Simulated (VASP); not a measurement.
# Pt3Pb (Pm-3m) in VASP: notebook

Pt3Pb is run at these levels: r2SCAN; tasks: single point.

All numbers are computed with VASP 6.6.1; they aren't measurements. Logs are shortened: lines on timing, memory, paths and dates and some standing lists are left out, and cuts for length are marked.

## 1. The cell of the first run

The structure is cubic, space group Pm-3m (No. 221). Conventional cell: a = 4.094 Å, b = 4.094 Å, c = 4.094 Å, α = 90.00°, β = 90.00°, γ = 90.00°. Pt (site symmetry 4/mmm) has 8 Pt at 2.89 Å and 4 Pb at 2.89 Å within 3.8 Å. Within 3.8 Å of Pb (site symmetry m-3m) lie 12 Pt at 2.89 Å.

## 2. Single point, r2SCAN

POSCAR reads:

```
Pt3Pb
1.0
    4.0938809503      0.0000000000      0.0000000000
    0.0000000000      4.0938809503      0.0000000000
    0.0000000000      0.0000000000      4.0938809503
Pt Pb
3 1
Direct
    0.0000000000      0.5000000000      0.5000000000
    0.5000000000      0.0000000000      0.5000000000
    0.5000000000      0.5000000000      0.0000000000
    0.0000000000      0.0000000000      0.0000000000
```

INCAR.step1 reads:

```
  PREC = Accurate
  ENCUT = 520
  ISMEAR = -1
  SIGMA = 0.1
  LREAL = False
  LASPH = True
  NELM = 60
  NBANDS = 30
  GGA = PE
  ALGO = Normal
  EDIFF = 1E-4
  LWAVE = True
  LCHARG = False
```

INCAR.step2 reads:

```
  PREC = Accurate
  ENCUT = 520
  EDIFF = 1E-7
  ISMEAR = -1
  SIGMA = 0.1
  LREAL = False
  LASPH = True
  NELM = 60
  ALGO = Normal
  ISIF = 2
  LWAVE = False
  LCHARG = False
  METAGGA = R2SCAN
  LMIXTAU = True
  NBANDS = 30
  ISTART = 1
```

KPOINTS reads:

```
regular mesh
0
Gamma
  8 8 8
```

Potentials or basis: VASP PAW PBE potentials, release 64 (Pt, Pb_d).

Started as:

```bash
$ cat potpaw_PBE.64/Pt/POTCAR potpaw_PBE.64/Pb_d/POTCAR > POTCAR
$ cp INCAR.step1 INCAR
$ mpirun -np 1 vasp_std > vasp.out
$ cp INCAR.step2 INCAR
$ mpirun -np 1 vasp_std > vasp.out
```

OUTCAR:

```text
PREC = Accurate
   ENCUT = 520
   EDIFF = 1E-7
   ISMEAR = -1
   LREAL = False
   LASPH = True
   NELM = 60
   ISIF = 2
   METAGGA = R2SCAN
   ISTART = 1

 ion  position               nearest neighbor table
   1  0.000  0.500  0.500-   2 2.89   3 2.89   4 2.89   3 2.89   4 2.89   2 2.89   4 2.89   4 2.89
                             2 2.89   3 2.89   3 2.89   2 2.89
   2  0.500  0.000  0.500-   1 2.89   3 2.89   4 2.89   3 2.89   4 2.89   1 2.89   3 2.89   3 2.89
                             1 2.89   4 2.89   4 2.89   1 2.89
   3  0.500  0.500  0.000-   1 2.89   2 2.89   4 2.89   1 2.89   2 2.89   2 2.89   4 2.89   2 2.89
                             1 2.89   4 2.89   1 2.89   4 2.89
   4  0.000  0.000  0.000-   1 2.89   2 2.89   3 2.89   1 2.89   2 2.89   1 2.89   3 2.89   1 2.89
                             2 2.89   3 2.89   2 2.89   3 2.89

  LATTYP: Found a simple cubic cell.
 ALAT       =     4.0938809503

  Lattice vectors:

 A1 = (   4.0938809503,   0.0000000000,   0.0000000000)
 A2 = (   0.0000000000,   4.0938809503,   0.0000000000)
 A3 = (   0.0000000000,   0.0000000000,   4.0938809503)

Analysis of symmetry for initial positions (statically):
=====================================================================
 Subroutine PRICEL returns:
 Original cell was already a primitive cell.

 Routine SETGRP: Setting up the symmetry group for a
 simple cubic supercell.

 Subroutine GETGRP returns: Found 48 space group operations
 (whereof 48 operations were pure point group operations)
 out of a pool of 48 trial point group operations.

The static configuration has the point symmetry O_h .

Analysis of symmetry for dynamics (positions and initial velocities):
=====================================================================
 Subroutine PRICEL returns:
 Original cell was already a primitive cell.

 Routine SETGRP: Setting up the symmetry group for a
 simple cubic supercell.

 Subroutine GETGRP returns: Found 48 space group operations
 (whereof 48 operations were pure point group operations)
 out of a pool of 48 trial point group operations.

The dynamic configuration has the point symmetry O_h .

 Subroutine INISYM returns: Found 48 space group operations
 (whereof 48 operations are pure point group operations),
 and found     1 'primitive' translations

----------------------------------------------------------------------------------------

                                     Primitive cell

  volume of cell :      68.6129

  direct lattice vectors                    reciprocal lattice vectors
     4.093880950  0.000000000  0.000000000     0.244266996  0.000000000  0.000000000
     0.000000000  4.093880950  0.000000000     0.000000000  0.244266996  0.000000000
     0.000000000  0.000000000  4.093880950     0.000000000  0.000000000  0.244266996

  length of vectors
     4.093880950  4.093880950  4.093880950     0.244266996  0.244266996  0.244266996

  position of ions in fractional coordinates (direct lattice)
     0.000000000  0.500000000  0.500000000
     0.500000000  0.000000000  0.500000000
     0.500000000  0.500000000  0.000000000
     0.000000000  0.000000000  0.000000000

  ion indices of the primitive-cell ions
   primitive index   ion index
                 1           1
                 2           2
                 3           3
                 4           4

----------------------------------------------------------------------------------------

 KPOINTS: regular mesh

Automatic generation of k-mesh.
 Grid dimensions read from file:
 generate k-points for:    8    8    8

 Generating k-lattice:

  Cartesian coordinates                     Fractional coordinates (reciprocal lattice)
     0.030533374  0.000000000  0.000000000     0.125000000  0.000000000  0.000000000
     0.000000000  0.030533374  0.000000000     0.000000000  0.125000000  0.000000000
     0.000000000  0.000000000  0.030533374     0.000000000  0.000000000  0.125000000

  Length of vectors
     0.030533374  0.030533374  0.030533374

  Shift w.r.t. Gamma in fractional coordinates (k-lattice)
     0.000000000  0.000000000  0.000000000

 Subroutine IBZKPT returns following result:
 ===========================================

 Found     35 irreducible k-points:

 Following reciprocal coordinates:
            Coordinates               Weight
  0.000000  0.000000  0.000000      1.000000
  0.125000  0.000000  0.000000      6.000000
  0.250000  0.000000  0.000000      6.000000
  0.375000  0.000000  0.000000      6.000000
  0.500000  0.000000  0.000000      3.000000
  0.125000  0.125000  0.000000     12.000000
[... 16 lines left out ...]
  0.375000  0.375000  0.125000     24.000000
  0.500000  0.375000  0.125000     24.000000
 [... further k-points ...]
   k-points           NKPTS =     35   k-points in BZ     NKDIM =     35   number of bands    NBANDS=     30
   number of dos      NEDOS =    301   number of ions     NIONS =      4
   total plane-waves  NPLWV =  27000
   dimension x,y,z NGX =    30 NGY =   30 NGZ =   30
   dimension x,y,z NGXF=    60 NGYF=   60 NGZF=   60
   ions per type =               3   1
   NGX,Y,Z   is equivalent  to a cutoff of  12.18, 12.18, 12.18 a.u.
   NGXF,Y,Z  is equivalent  to a cutoff of  24.37, 24.37, 24.37 a.u.
 SYSTEM =  unknown system
   PREC   = accura    normal or accurate (medium, high low for compatibility)
   ISTART =      1    job   : 0-new  1-cont  2-samecut
   ICHARG =      0    charge: 1-file 2-atom 10-const
   ISPIN  =      1    spin polarized calculation?
   LNONCOLLINEAR =      F non collinear calculations
   LSORBIT =      F    spin-orbit coupling
   LASPH  =      T    aspherical Exc in radial PAW
   ENCUT  =  520.0 eV  38.22 Ry    6.18 a.u.   7.61  7.61  7.61*2*pi/ulx,y,z
   NELM   =     60;   NELMIN=  2; NELMDL=  0     # of ELM steps
   EDIFF  = 0.1E-06   stopping-criterion for ELM
   LREAL  =      F    real-space projection
   EDIFFG = 0.1E-05   stopping-criterion for IOM
   NSW    =      0    number of steps for IOM
   IBRION =     -1    ionic relax: 0-MD 1-quasi-New 2-CG
   NFREE  =      0    steps in history (QN), initial steepest desc. (CG)
   ISIF   =      2    stress and relaxation
   ISYM   =      2    0-nonsym 1-usesym 2-fastsym
   POTIM  = 0.5000    time-step for ionic-motion
   TEBEG  =    0.0;   TEEND  =   0.0 temperature during run
   PSTRESS=    0.0 pullay stress
   NELECT =      44.0000    total number of electrons
   NUPDOWN=      -1.0000    fix difference up-down
   EMIN   =  10.00;   EMAX   =-10.00  energy-range for DOS
   EFERMI =   0.00;   METHOD = LEGACY
   ISMEAR =    -1;   SIGMA  =   0.10  broadening in eV -4-tet -1-fermi 0-gaus
   EFERMI_NEDOS =   21; number of points for ismear=-14 and -15
   IALGO  =     38    algorithm
   IMIX   =      4    mixing-type and parameters
     AMIX     =   0.40;   BMIX     =  1.00
     AMIX_MAG =   1.60;   BMIX_MAG =  1.00
  volume/ion in A,a.u.               =      17.15       115.76
  Fermi-wavevector in a.u.,A,eV,Ry     =   1.411748  2.667817 27.116852  1.993032
  Thomas-Fermi vector in A             =   2.533568
   LORBIT       =      0    0 simple, 1 ext, 2 COOP (PROOUT), +10 PAW based schemes
   METAGGA = R2SCAN    functional components
   LHFCALC =     F    Hartree Fock is set to
   AEXX    =    0.0000 exact exchange contribution
   IVDW    =     0    specifies the selected vdW correction
   LEPSILON=     F    determine dielectric tensor
   LRPA    =     F    only Hartree local field effects (RPA)
 non-spin polarized calculation
  energy-cutoff  :      520.00
  volume of cell :       68.61
 maximum number of plane-waves:      1861
   NGX = 15   NGY = 15   NGZ = 15

 number of electron      43.9999981 magnetization

 Free energy of the ion-electron system (eV)
  ---------------------------------------------------
  ext. energy  EPLUGINS =         0.00000000
  ---------------------------------------------------
  free energy    TOTEN  =      -211.24767208 eV

  energy without entropy =     -211.21026667  energy(sigma->0) =     -211.22896938

 E-fermi :  10.7512     XC(G=0): -13.8795

 val. band max:       10.6336701304   @ k =   0.5000   0.5000   0.5000
 cond. band min:      10.8009764619   @ k =   0.0000   0.0000   0.0000
 fundamental gap:      0.1673063315
 Fermi energy:        10.7511606359

 k-point     1 :       0.0000    0.0000    0.0000
  band No.  band energies     occupation
      1      -7.2395      2.00000
      2      -7.2395      2.00000
      3      -7.1943      2.00000
      4      -7.1943      2.00000
      5      -7.1943      2.00000
      6      -1.8041      2.00000
[... 22 lines left out ...]
     29      18.9774      0.00000
     30      18.9774      0.00000

 k-point     2 :       0.1250    0.0000    0.0000
  band No.  band energies     occupation
      1      -7.2334      2.00000
      2      -7.2241      2.00000
      3      -7.1930      2.00000
      4      -7.1889      2.00000
      5      -7.1889      2.00000
      6      -1.6388      2.00000
[... 22 lines left out ...]
     29      19.0356      0.00000
     30      19.6060      0.00000

 k-point     3 :       0.2500    0.0000    0.0000
  band No.  band energies     occupation
      1      -7.2186      2.00000
      2      -7.1897      2.00000
      3      -7.1868      2.00000
      4      -7.1757      2.00000
      5      -7.1757      2.00000
      6      -1.1636      2.00000
[... 22 lines left out ...]
     29      18.5561      0.00000
     30      19.5040      0.00000

 k-point     4 :       0.3750    0.0000    0.0000
  band No.  band energies     occupation
      1      -7.2038      2.00000
      2      -7.1865      2.00000
      3      -7.1625      2.00000
      4      -7.1625      2.00000
      5      -7.1495      2.00000
      6      -0.4839      2.00000
[... 616 lines left out ...]
     29      20.5163      0.00000
     30      20.8725      0.00000

 k-point    23 :       0.3750    0.3750    0.1250
  band No.  band energies     occupation
      1      -7.2141      2.00000
      2      -7.1730      2.00000
      3      -7.1719      2.00000
      4      -7.1529      2.00000
      5      -7.0928      2.00000
      6       0.4022      2.00000
[... 22 lines left out ...]
     29      20.2102      0.00000
     30      21.4182      0.00000

 k-point    24 :       0.5000    0.3750    0.1250
  band No.  band energies     occupation
      1      -7.2215      2.00000
      2      -7.1721      2.00000
      3      -7.1689      2.00000
      4      -7.1518      2.00000
      5      -7.0818      2.00000
      6       0.5784      2.00000
[... 22 lines left out ...]
     29      19.4259      0.00000
     30      21.2004      0.00000

 [... further k-points ...]
[... 5 lines left out ...]
  --------------------------------------------------------------------------------------
  -------------------------------------------------------------------------------------
  Total        0.2429248      0.2429248      0.2429248      0.0000000      0.0000000     -0.0000000
  in kB        5.6725290      5.6725290      5.6725290      0.0000000      0.0000000     -0.0000000
  external PRESSURE =       5.6725290 kB  Pullay stress =       0.0000000 kB

 VOLUME and BASIS-vectors are now :
 -----------------------------------------------------------------------------
  energy-cutoff  :      520.00
  volume of cell :       68.61
      direct lattice vectors                 reciprocal lattice vectors
     4.093880950  0.000000000  0.000000000     0.244266996  0.000000000  0.000000000
     0.000000000  4.093880950  0.000000000     0.000000000  0.244266996  0.000000000
     0.000000000  0.000000000  4.093880950     0.000000000  0.000000000  0.244266996

 POSITION                                       TOTAL-FORCE (eV/Angst)
 -----------------------------------------------------------------------------------
      0.00000      2.04694      2.04694         0.000000      0.000000      0.000000
      2.04694      0.00000      2.04694         0.000000      0.000000      0.000000
      2.04694      2.04694      0.00000         0.000000      0.000000      0.000000
      0.00000      0.00000      0.00000         0.000000      0.000000      0.000000
 -----------------------------------------------------------------------------------
    total drift:                                0.000000      0.000000     -0.000000

  FREE ENERGIE OF THE ION-ELECTRON SYSTEM (eV)
  ---------------------------------------------------
  free  energy   TOTEN  =      -211.2476720791 eV

  energy  without entropy=     -211.2102666710  energy(sigma->0) =     -211.22896938
```

It took 3.5 min on 1 thread of Intel Xeon Platinum 8375C at 2.90GHz (Ice Lake), shared host; peak memory 0.21 GiB.

What came out:

| Item | Value |
| --- | --- |
| Free energy | -211.2477 eV |
| Pressure | 0.6 GPa |
| Band gap on the k mesh | zero (bands 22 and 23 overlap by 0.45 eV) |

Levels at points of the mesh, in eV from the Fermi level:
```tsv
k point	band 18	band 19	band 20	band 21	band 22	band 23	band 24	band 25	band 26	band 27
(0.00, 0.00, 0.00)	-0.91	-0.91	-0.91	-0.52	0.05	0.05	0.05	1.51	6.25	6.25
(0.50, 0.00, 0.00)	-2.40	-2.40	-2.35	-1.21	0.05	1.17	4.23	4.23	5.71	5.77
(0.50, 0.50, 0.00)	-2.69	-2.30	-2.10	-1.84	-1.59	0.84	0.84	5.08	7.13	7.72
(0.50, 0.50, 0.50)	-2.47	-1.99	-1.99	-0.50	-0.39	-0.39	-0.39	-0.12	3.57	3.57
```

Caveat: the PAW data sets were made with another functional, which shifts forces and pressure a little; spin-orbit coupling is left out, which moves the levels of the heavy elements.

## 3. Single point, r2SCAN

POSCAR reads:

```
Pt3Pb
1.0
    4.0938809500      0.0000000000      0.0000000000
    0.0000000000      4.0938809500      0.0000000000
    0.0000000000      0.0000000000      4.0938809500
Pt Pb
3 1
Direct
    0.0000000000      0.5000000000      0.5000000000
    0.5000000000      0.0000000000      0.5000000000
    0.5000000000      0.5000000000      0.0000000000
    0.0000000000      0.0000000000      0.0000000000
```

INCAR.step1 reads:

```
PREC = Accurate
ENCUT = 520
ISMEAR = -1
SIGMA = 0.1
LREAL = F
LASPH = T
NELM = 100
NBANDS = 30
GGA = PE
ALGO = Normal
EDIFF = 1E-4
LWAVE = T
LCHARG = F
```

INCAR.step2 reads:

```
PREC = Accurate
ENCUT = 520
EDIFF = 1E-6
ISMEAR = -1
SIGMA = 0.1
LREAL = F
LASPH = T
NELM = 100
ALGO = Normal
ISIF = 2
LWAVE = F
LCHARG = F
METAGGA = R2SCAN
LMIXTAU = T
NBANDS = 30
ISTART = 1
```

KPOINTS reads:

```
Automatic mesh
0
Gamma
  8 8 8
```

Potentials or basis: VASP PAW PBE potentials, release 64 (Pt, Pb_d).

Started as:

```bash
$ cat potpaw_PBE.64/Pt/POTCAR potpaw_PBE.64/Pb_d/POTCAR > POTCAR
$ cp INCAR.step1 INCAR
$ mpirun -np 1 vasp_std > vasp.out
$ cp INCAR.step2 INCAR
$ mpirun -np 1 vasp_std > vasp.out
```

Run time: 2.7 min. Hardware: 1 thread of Intel Xeon Platinum 8375C at 2.90GHz (Ice Lake), shared host; peak memory 0.21 GiB.

It converged, with:

- Free energy: -211.2477 eV
- Pressure: 0.6 GPa
- Band gap on the k mesh: zero (bands 22 and 23 overlap by 0.45 eV)

Levels at points of the mesh, in eV from the Fermi level:
```tsv
k point	band 20	band 21	band 22	band 23	band 24	band 25
(0.00, 0.00, 0.00)	-0.91	-0.52	0.05	0.05	0.05	1.51
(0.50, 0.00, 0.00)	-2.35	-1.21	0.05	1.17	4.23	4.23
(0.50, 0.50, 0.00)	-2.10	-1.84	-1.59	0.84	0.84	5.08
(0.50, 0.50, 0.50)	-1.99	-0.50	-0.39	-0.39	-0.39	-0.12
```

Caveat: the PAW data sets were made with another functional, which shifts forces and pressure a little; spin-orbit coupling is left out, which moves the levels of the heavy elements.

(Continued in part 2 of 2.)

The gap in the log of VASP goes by the Fermi energy; the results here count the filled bands.